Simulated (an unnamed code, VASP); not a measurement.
BaAlSiH in VASP and in the unnamed code

INCAR

```
SYSTEM = BaAlSiH
PREC = Accurate
ENCUT = 520
EDIFF = 1E-6
ISMEAR = 0
SIGMA = 0.05
LREAL = .False.
LASPH = .True.
NELM = 100
ALGO = Normal
ISIF = 2
LWAVE = .False.
LCHARG = .False.
GGA = CA
NBANDS = 17
```

The input KPOINTS:

```
Automatic mesh
0
Gamma
  9 9 6
  0 0 0
```

The input POSCAR:

```
BaAlSiH
1.0
    4.9843616484      0.0000000000      0.0000000000
   -2.4921808242      4.3165838092      0.0000000000
    0.0000000000      0.0000000000      5.2625520000
Ba Al Si H
1 1 1 1
Direct
    1.0000000000      0.0000000000      0.0004360000
    0.6666666667      0.3333333333      0.4652480000
    0.3333333333      0.6666666667      0.5423070000
    0.6666666667      0.3333333333      0.1349100000
```

Input for the unnamed code:

```yaml
crystal:
  lattice:
    - [4.9843616484, 0.0, 0.0]
    - [-2.4921808242, 4.3165838092, 0.0]
    - [0.0, 0.0, 5.262552]
  atoms:
    - { symbol: Ba, position: [1.0, 0.0, 0.000436] }
    - { symbol: Al, position: [0.6666666667, 0.3333333333, 0.465248] }
    - { symbol: Si, position: [0.3333333333, 0.6666666667, 0.542307] }
    - { symbol: H, position: [0.6666666667, 0.3333333333, 0.13491] }
basis:
  ecutwfc: 420
kpoints:
  mp_grid: { grid: [9, 9, 6] }
hamiltonian:
  xc: lda
scf:
  occupations: { method: gaussian, width: 0.05 }
output:
  forces: true
  stress: true
  eigenvalues: true
```

Change from the starting cell: strain +0.1500 x Voigt [1, 1, 0, 0, 0, 0], atoms carried along.

Alike in both runs: task single point; functional LDA; k mesh 9 × 9 × 6; occupations gaussian, width 0.05 eV; no spin polarisation.

|  | VASP | unnamed code |
| --- | --- | --- |
| version | VASP 6.6.1 | unnamed code |
| potentials or method | VASP PAW LDA potentials, release 64 (Ba_sv, Al, Si, H) | scalar-relativistic, plane waves, PAW |
| plane-wave cutoff (eV) | 520 | 420 |
| valence electrons in the cell | 18 | 18 |

The unnamed code gave:

| Item | Value |
| --- | --- |
| gap on the k mesh at the Fermi level (eV) | none |
| pressure (GPa) | -10.1 |
| largest component of the traceless stress (GPa) | 4.75 |
| rms of the force components (eV/Å) | 0.035 |

Task: Estimate VASP's values.

Result: gap on the k mesh at the Fermi level (eV): none; pressure (GPa): -9.9; largest component of the traceless stress (GPa): 4.75; rms of the force components (eV/Å): 0.030.

Atom by atom the forces differ by 0.006 eV/Å (rms over components). A gap of «none» marks a metal or a gap that the smearing closes.

The runs have no spin-orbit coupling, so splittings on Ba are missing.
